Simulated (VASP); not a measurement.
# La3In (Pm-3m) in VASP: single point with PBEsol

Aim: the single point of La3In with PBEsol.

All numbers are computed with VASP 6.6.1; they aren't measurements. Logs are shortened: lines on timing, memory, paths and dates and some standing lists are left out, and cuts for length are marked.

### 1 The cell of the first run

The structure is cubic, space group Pm-3m (No. 221). Conventional cell: a = 5.110 Å, b = 5.110 Å, c = 5.110 Å, α = 90.00°, β = 90.00°, γ = 90.00°. La (site symmetry 4/mmm) has 8 La at 3.61 Å and 4 In at 3.61 Å within 4.7 Å. Within 4.7 Å of In (site symmetry m-3m) lie 12 La at 3.61 Å.

### 2 Single point, PBEsol

The input, INCAR:

```
SYSTEM = La3In
PREC     = Accurate       ! precision mode
ENCUT    = 500            ! plane-wave cutoff, eV
EDIFF    = 1E-6           ! SCF threshold, eV
ISMEAR   = 0              ! smearing method
SIGMA    = 0.1            ! smearing width, eV
LREAL    = .False.        ! projectors in reciprocal space
LASPH    = .True.         ! aspherical terms in the spheres
NELM     = 200            ! most SCF steps
ALGO     = Normal         ! electronic algorithm
ISIF     = 2              ! what is computed and relaxed
LWAVE    = .False.        ! write WAVECAR
LCHARG   = .False.        ! write CHGCAR
GGA      = PS             ! functional
NBANDS   = 31             ! bands
GGA_COMPAT= .False.      
LMAXMIX  = 6              ! l up to which the mixer works
```

The input, KPOINTS:

```
Automatic mesh
0
Gamma
  4 4 4
  0 0 0
```

The input, POSCAR:

```
La3In
1.0
    5.1100000000      0.0000000000      0.0000000000
    0.0000000000      5.1100000000      0.0000000000
    0.0000000000      0.0000000000      5.1100000000
La In
3 1
Direct
    0.0000000000      0.5000000000      0.5000000000
    0.5000000000      0.0000000000      0.5000000000
    0.5000000000      0.5000000000      0.0000000000
    0.0000000000      0.0000000000      0.0000000000
```

Potentials or basis: VASP PAW PBE potentials, release 64 (La, In_d).

Run with:

```console
cat potpaw_PBE.64/La/POTCAR potpaw_PBE.64/In_d/POTCAR > POTCAR
mpirun -np 1 vasp_std > vasp.out
```

OUTCAR:

```text
SYSTEM = La3In
   PREC = Accurate
   ENCUT = 500
   EDIFF = 1E-6
   ISMEAR = 0
   LREAL = .False.
   LASPH = .True.
   NELM = 200
   ISIF = 2
   GGA = PS

 ion  position               nearest neighbor table
   1  0.000  0.500  0.500-   2 3.61   3 3.61   4 3.61   3 3.61   4 3.61   2 3.61   4 3.61   4 3.61
                             2 3.61   3 3.61   3 3.61   2 3.61
   2  0.500  0.000  0.500-   1 3.61   3 3.61   4 3.61   3 3.61   4 3.61   1 3.61   3 3.61   3 3.61
                             1 3.61   4 3.61   4 3.61   1 3.61
   3  0.500  0.500  0.000-   1 3.61   2 3.61   4 3.61   1 3.61   2 3.61   2 3.61   4 3.61   2 3.61
                             1 3.61   4 3.61   1 3.61   4 3.61
   4  0.000  0.000  0.000-   1 3.61   2 3.61   3 3.61   1 3.61   2 3.61   1 3.61   3 3.61   1 3.61
                             2 3.61   3 3.61   2 3.61   3 3.61

  LATTYP: Found a simple cubic cell.
 ALAT       =     5.1100000000

  Lattice vectors:

 A1 = (   5.1100000000,   0.0000000000,   0.0000000000)
 A2 = (   0.0000000000,   5.1100000000,   0.0000000000)
 A3 = (   0.0000000000,   0.0000000000,   5.1100000000)

Analysis of symmetry for initial positions (statically):
=====================================================================
 Subroutine PRICEL returns:
 Original cell was already a primitive cell.

 Routine SETGRP: Setting up the symmetry group for a
 simple cubic supercell.

 Subroutine GETGRP returns: Found 48 space group operations
 (whereof 48 operations were pure point group operations)
 out of a pool of 48 trial point group operations.

The static configuration has the point symmetry O_h .

Analysis of symmetry for dynamics (positions and initial velocities):
=====================================================================
 Subroutine PRICEL returns:
 Original cell was already a primitive cell.

 Routine SETGRP: Setting up the symmetry group for a
 simple cubic supercell.

 Subroutine GETGRP returns: Found 48 space group operations
 (whereof 48 operations were pure point group operations)
 out of a pool of 48 trial point group operations.

The dynamic configuration has the point symmetry O_h .

 Subroutine INISYM returns: Found 48 space group operations
 (whereof 48 operations are pure point group operations),
 and found     1 'primitive' translations

----------------------------------------------------------------------------------------

                                     Primitive cell

  volume of cell :     133.4328

  direct lattice vectors                    reciprocal lattice vectors
     5.110000000  0.000000000  0.000000000     0.195694716  0.000000000  0.000000000
     0.000000000  5.110000000  0.000000000     0.000000000  0.195694716  0.000000000
     0.000000000  0.000000000  5.110000000     0.000000000  0.000000000  0.195694716

  length of vectors
     5.110000000  5.110000000  5.110000000     0.195694716  0.195694716  0.195694716

  position of ions in fractional coordinates (direct lattice)
     0.000000000  0.500000000  0.500000000
     0.500000000  0.000000000  0.500000000
     0.500000000  0.500000000  0.000000000
     0.000000000  0.000000000  0.000000000

  ion indices of the primitive-cell ions
   primitive index   ion index
                 1           1
                 2           2
                 3           3
                 4           4

----------------------------------------------------------------------------------------

 KPOINTS: Automatic mesh

Automatic generation of k-mesh.
 Grid dimensions read from file:
 generate k-points for:    4    4    4

 Generating k-lattice:

  Cartesian coordinates                     Fractional coordinates (reciprocal lattice)
     0.048923679  0.000000000  0.000000000     0.250000000  0.000000000  0.000000000
     0.000000000  0.048923679  0.000000000     0.000000000  0.250000000  0.000000000
     0.000000000  0.000000000  0.048923679     0.000000000  0.000000000  0.250000000

  Length of vectors
     0.048923679  0.048923679  0.048923679

  Shift w.r.t. Gamma in fractional coordinates (k-lattice)
     0.000000000  0.000000000  0.000000000

 Subroutine IBZKPT returns following result:
 ===========================================

 Found     10 irreducible k-points:

 Following reciprocal coordinates:
            Coordinates               Weight
  0.000000  0.000000  0.000000      1.000000
  0.250000  0.000000  0.000000      6.000000
  0.500000  0.000000  0.000000      3.000000
  0.250000  0.250000  0.000000     12.000000
  0.500000  0.250000  0.000000     12.000000
  0.500000  0.500000  0.000000      3.000000
  0.250000  0.250000  0.250000      8.000000
  0.500000  0.250000  0.250000     12.000000
  0.500000  0.500000  0.250000      6.000000
  0.500000  0.500000  0.500000      1.000000
   k-points           NKPTS =     10   k-points in BZ     NKDIM =     10   number of bands    NBANDS=     31
   number of dos      NEDOS =    301   number of ions     NIONS =      4
   total plane-waves  NPLWV =  64000
   dimension x,y,z NGX =    40 NGY =   40 NGZ =   40
   dimension x,y,z NGXF=    80 NGYF=   80 NGZF=   80
   ions per type =               3   1
   NGX,Y,Z   is equivalent  to a cutoff of  13.01, 13.01, 13.01 a.u.
   NGXF,Y,Z  is equivalent  to a cutoff of  26.03, 26.03, 26.03 a.u.
 SYSTEM =  La3In
   PREC   = accura    normal or accurate (medium, high low for compatibility)
   ISTART =      0    job   : 0-new  1-cont  2-samecut
   ICHARG =      2    charge: 1-file 2-atom 10-const
   ISPIN  =      1    spin polarized calculation?
   LNONCOLLINEAR =      F non collinear calculations
   LSORBIT =      F    spin-orbit coupling
   LASPH  =      T    aspherical Exc in radial PAW
   ENCUT  =  500.0 eV  36.75 Ry    6.06 a.u.   9.32  9.32  9.32*2*pi/ulx,y,z
   NELM   =    200;   NELMIN=  2; NELMDL= -5     # of ELM steps
   EDIFF  = 0.1E-05   stopping-criterion for ELM
   LREAL  =      F    real-space projection
   EDIFFG = 0.1E-04   stopping-criterion for IOM
   NSW    =      0    number of steps for IOM
   IBRION =     -1    ionic relax: 0-MD 1-quasi-New 2-CG
   NFREE  =      0    steps in history (QN), initial steepest desc. (CG)
   ISIF   =      2    stress and relaxation
   ISYM   =      2    0-nonsym 1-usesym 2-fastsym
   POTIM  = 0.5000    time-step for ionic-motion
   TEBEG  =    0.0;   TEEND  =   0.0 temperature during run
   PSTRESS=    0.0 pullay stress
   NELECT =      46.0000    total number of electrons
   NUPDOWN=      -1.0000    fix difference up-down
   EMIN   =  10.00;   EMAX   =-10.00  energy-range for DOS
   EFERMI =   0.00;   METHOD = LEGACY
   ISMEAR =     0;   SIGMA  =   0.10  broadening in eV -4-tet -1-fermi 0-gaus
   EFERMI_NEDOS =   21; number of points for ismear=-14 and -15
   IALGO  =     38    algorithm
   IMIX   =      4    mixing-type and parameters
     AMIX     =   0.40;   BMIX     =  1.00
     AMIX_MAG =   1.60;   BMIX_MAG =  1.00
  volume/ion in A,a.u.               =      33.36       225.11
  Fermi-wavevector in a.u.,A,eV,Ry     =   1.147907  2.169229 17.928254  1.317689
  Thomas-Fermi vector in A             =   2.284584
   LORBIT       =      0    0 simple, 1 ext, 2 COOP (PROOUT), +10 PAW based schemes
   GGA     = PS    functional components
   LHFCALC =     F    Hartree Fock is set to
   AEXX    =    0.0000 exact exchange contribution
   IVDW    =     0    specifies the selected vdW correction
   LEPSILON=     F    determine dielectric tensor
   LRPA    =     F    only Hartree local field effects (RPA)
 non-spin polarized calculation
 Gauss-broadening in eV      SIGMA  =   0.10
  energy-cutoff  :      500.00
  volume of cell :      133.43
 maximum number of plane-waves:      3448
 NGX is ok and might be reduce to    40
   NGX = 19   NGY = 19   NGZ = 19

 number of electron      45.9999987 magnetization

 Free energy of the ion-electron system (eV)
  ---------------------------------------------------
  ext. energy  EPLUGINS =         0.00000000
  ---------------------------------------------------
  free energy    TOTEN  =       -20.17625932 eV

  energy without entropy =      -20.12741090  energy(sigma->0) =      -20.15183511

 E-fermi :   7.8000     XC(G=0):  -9.9449

 val. band max:        7.7990114959   @ k =   0.5000   0.5000   0.0000
 cond. band min:       7.8944097200   @ k =   0.5000   0.2500   0.2500
 fundamental gap:      0.0953982241
 Fermi energy:         7.7999615163

 k-point     1 :       0.0000    0.0000    0.0000
  band No.  band energies     occupation
      1     -25.0452      2.00000
      2     -24.7516      2.00000
      3     -24.7516      2.00000
      4      -9.2440      2.00000
      5      -9.2440      2.00000
      6      -9.2440      2.00000
[... 23 lines left out ...]
     30       9.6589      0.00000
     31       9.6664      0.00000

 k-point     2 :       0.2500    0.0000    0.0000
  band No.  band energies     occupation
      1     -25.0085      2.00000
      2     -24.7897      2.00000
      3     -24.7511      2.00000
      4      -9.1548      2.00000
      5      -9.1548      2.00000
      6      -9.0997      2.00000
[... 23 lines left out ...]
     30       9.6379      0.00000
     31       9.6528      0.00000

 k-point     3 :       0.5000    0.0000    0.0000
  band No.  band energies     occupation
      1     -24.9487      2.00000
      2     -24.8509      2.00000
      3     -24.7505      2.00000
      4      -9.0321      2.00000
      5      -9.0321      2.00000
      6      -8.7397      2.00000
[... 23 lines left out ...]
     30       9.4101      0.00000
     31       9.4341      0.00000

 k-point     4 :       0.2500    0.2500    0.0000
  band No.  band energies     occupation
      1     -24.9757      2.00000
      2     -24.8009      2.00000
      3     -24.7727      2.00000
      4      -9.2285      2.00000
      5      -9.0581      2.00000
      6      -8.8667      2.00000
[... 23 lines left out ...]
     30       9.4500      0.00000
     31       9.6720      0.00000

 k-point     5 :       0.5000    0.2500    0.0000
  band No.  band energies     occupation
      1     -24.9196      2.00000
      2     -24.8500      2.00000
      3     -24.7794      2.00000
      4      -9.1368      2.00000
      5      -8.9980      2.00000
      6      -8.9150      2.00000
[... 23 lines left out ...]
     30       9.6177      0.00000
     31       9.6565      0.00000

 k-point     6 :       0.5000    0.5000    0.0000
  band No.  band energies     occupation
      1     -24.8498      2.00000
      2     -24.8492      2.00000
      3     -24.8492      2.00000
      4      -9.2105      2.00000
      5      -9.1495      2.00000
      6      -8.6509      2.00000
[... 23 lines left out ...]
     30       9.5041      0.00000
     31       9.5437      0.00000

 k-point     7 :       0.2500    0.2500    0.2500
  band No.  band energies     occupation
      1     -24.9479      2.00000
      2     -24.8002      2.00000
      3     -24.8002      2.00000
      4      -9.3730      2.00000
      5      -8.9020      2.00000
      6      -8.9020      2.00000
[... 23 lines left out ...]
     30       9.4330      0.00000
     31       9.4788      0.00000

 k-point     8 :       0.5000    0.2500    0.2500
  band No.  band energies     occupation
      1     -24.8986      2.00000
      2     -24.8492      2.00000
      3     -24.7995      2.00000
      4      -9.3929      2.00000
      5      -9.0156      2.00000
      6      -8.9458      2.00000
[... 23 lines left out ...]
     30       9.6123      0.00000
     31       9.6263      0.00000

 k-point     9 :       0.5000    0.5000    0.2500
  band No.  band energies     occupation
      1     -24.8487      2.00000
      2     -24.8484      2.00000
      3     -24.8484      2.00000
      4      -9.5177      2.00000
      5      -9.1384      2.00000
      6      -8.9722      2.00000
[... 23 lines left out ...]
     30       9.6005      0.00000
     31       9.6020      0.00000

 k-point    10 :       0.5000    0.5000    0.5000
  band No.  band energies     occupation
      1     -24.8476      2.00000
      2     -24.8476      2.00000
      3     -24.8476      2.00000
      4      -9.7038      2.00000
      5      -9.1273      2.00000
      6      -9.1273      2.00000
[... 23 lines left out ...]
     30       9.3784      0.00000
     31       9.3809      0.00000

------------------------ aborting loop because EDIFF is reached ----------------------------------------

  FORCE on cell =-STRESS in cart. coord.  units (eV):
  Direction    XX          YY          ZZ          XY          YZ          ZX
  --------------------------------------------------------------------------------------
  -------------------------------------------------------------------------------------
  Total       -2.6603462     -2.6603462     -2.6603462      0.0000000     -0.0000000     -0.0000000
  in kB      -31.9437602    -31.9437602    -31.9437602      0.0000000     -0.0000000     -0.0000000
  external PRESSURE =     -31.9437602 kB  Pullay stress =       0.0000000 kB

 VOLUME and BASIS-vectors are now :
 -----------------------------------------------------------------------------
  energy-cutoff  :      500.00
  volume of cell :      133.43
      direct lattice vectors                 reciprocal lattice vectors
     5.110000000  0.000000000  0.000000000     0.195694716  0.000000000  0.000000000
     0.000000000  5.110000000  0.000000000     0.000000000  0.195694716  0.000000000
     0.000000000  0.000000000  5.110000000     0.000000000  0.000000000  0.195694716

 POSITION                                       TOTAL-FORCE (eV/Angst)
 -----------------------------------------------------------------------------------
      0.00000      2.55500      2.55500         0.000000      0.000000      0.000000
      2.55500      0.00000      2.55500         0.000000      0.000000      0.000000
      2.55500      2.55500      0.00000         0.000000      0.000000      0.000000
      0.00000      0.00000      0.00000         0.000000      0.000000      0.000000
 -----------------------------------------------------------------------------------
    total drift:                                0.000000     -0.000000     -0.000000

  FREE ENERGIE OF THE ION-ELECTRON SYSTEM (eV)
  ---------------------------------------------------
  free  energy   TOTEN  =       -20.1762593233 eV

  energy  without entropy=      -20.1274108967  energy(sigma->0) =      -20.15183511
```

Run time: 2 min. Hardware: 1 thread of Intel Xeon 8259CL, shared host; peak memory 0.26 GiB.

Results:

| Quantity | Value |
| --- | --- |
| Free energy | -20.1763 eV |
| Pressure | -3.2 GPa |
| Band gap on the k mesh | zero (bands 23 and 24 overlap by 1.08 eV) |

Caveat: the cell stands under tension; the PAW data sets were made with another functional, which shifts forces and pressure a little; spin-orbit coupling is left out, which moves the levels of the heavy elements.

The gap in the log of VASP goes by the Fermi energy; the results here count the filled bands.